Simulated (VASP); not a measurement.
## KLuTeS: pressure against volume scale, fitted and tested on a withheld row

System: KLuTeS, 1 Lu, 1 Te, 1 K and 1 S in the cell, space group P3m1. It takes the structure of a Materials Project entry for LuCuS2 (space group 156 there), with some of its atoms replaced by other elements, volume scaled by an estimate. From the study “KLuTeS with LDA: from relaxation to properties”.

Method: LDA, 4f electrons in the core; plane waves and PAW (Lu_3, Te, K_sv, S); invented cell (VASP 6.6.1). Settings shared by all rows: PAW release PBE 64, 6×6×3 k-mesh, ENCUT 400 eV, ISMEAR -1, SIGMA 0.05 eV. Spin-orbit coupling is left out, and with elements this heavy it would split and shift bands near the edges, and it can change the kind of a small gap. All values are for a static lattice at zero temperature.

Results; the value marked ? is withheld:

| volume scale | pressure (GPa) |
| --- | --- |
| 0.94 | 3.409 |
| 0.96 | 2.147 |
| 0.98 | 1.011 |
| 1 | ? |
| 1.02 | -0.939 |
| 1.04 | -1.773 |
| 1.06 | -2.526 |

**Question.** Choose a law, fit it, and give the withheld pressure (volume scale = 1).

**Law.** The bulk modulus is B = −dP/d ln V, and it changes with volume, so the pressure is fitted as a parabola in u = ln(V/1). In symbols, P = c0 + c1 u + c2 u², with pressure in GPa.

**Fit.** Least squares on 6 rows gives c0 = -0.015145, c1 = -48.9446 and c2 = 102.005.

| volume scale | u | computed | fit | computed − fit |
| --- | --- | --- | --- | --- |
| 0.94 | -0.061875 | 3.409 | 3.4039 | 0.0051 |
| 0.96 | -0.040822 | 2.147 | 2.1529 | -0.0059 |
| 0.98 | -0.020203 | 1.011 | 1.0153 | -0.0043 |
| 1.02 | 0.019803 | -0.939 | -0.9444 | 0.0054 |
| 1.04 | 0.039221 | -1.773 | -1.7779 | 0.0049 |
| 1.06 | 0.058269 | -2.526 | -2.5208 | -0.0052 |

At V = 1, where u = 0, the slope gives B = −dP/d ln V = 48.9 GPa. The fit crosses zero pressure at u = -3.1e-4, V = 0.9997.

Shape and fractional positions are held, so this modulus can lie above that of a cell free to relax.

**Prediction.** At volume scale = 1, u = 0, so the law predicts -0.0151 GPa. The computed value is -0.016 GPa, 0.0009 below the prediction. The row lies between fitted rows, so this is an interpolation. The miss is smaller than the rms residual of the fit, 0.0052.

Wall times in the study that this comes from, which may hold more runs than are used here (VASP, SCF, LDA, KLuTeS, 4 atoms, k-mesh 6×6×3, cutoff 400 eV): 5 runs, 9 to 9.4 s each, on 2 MPI ranks of Intel Xeon 6975P-C (Granite Rapids), shared host.

[Hosts, paths, dates, database ids (printed as entryN), source tags and the programs' standing remarks are cut or masked in the printed files.]

[A measured line is paired with the nearest computed mode of its activity, which favours agreement.]

[In band tables of VASP the shares of atoms and orbitals are scaled to a sum of 1 inside the atoms' spheres.]
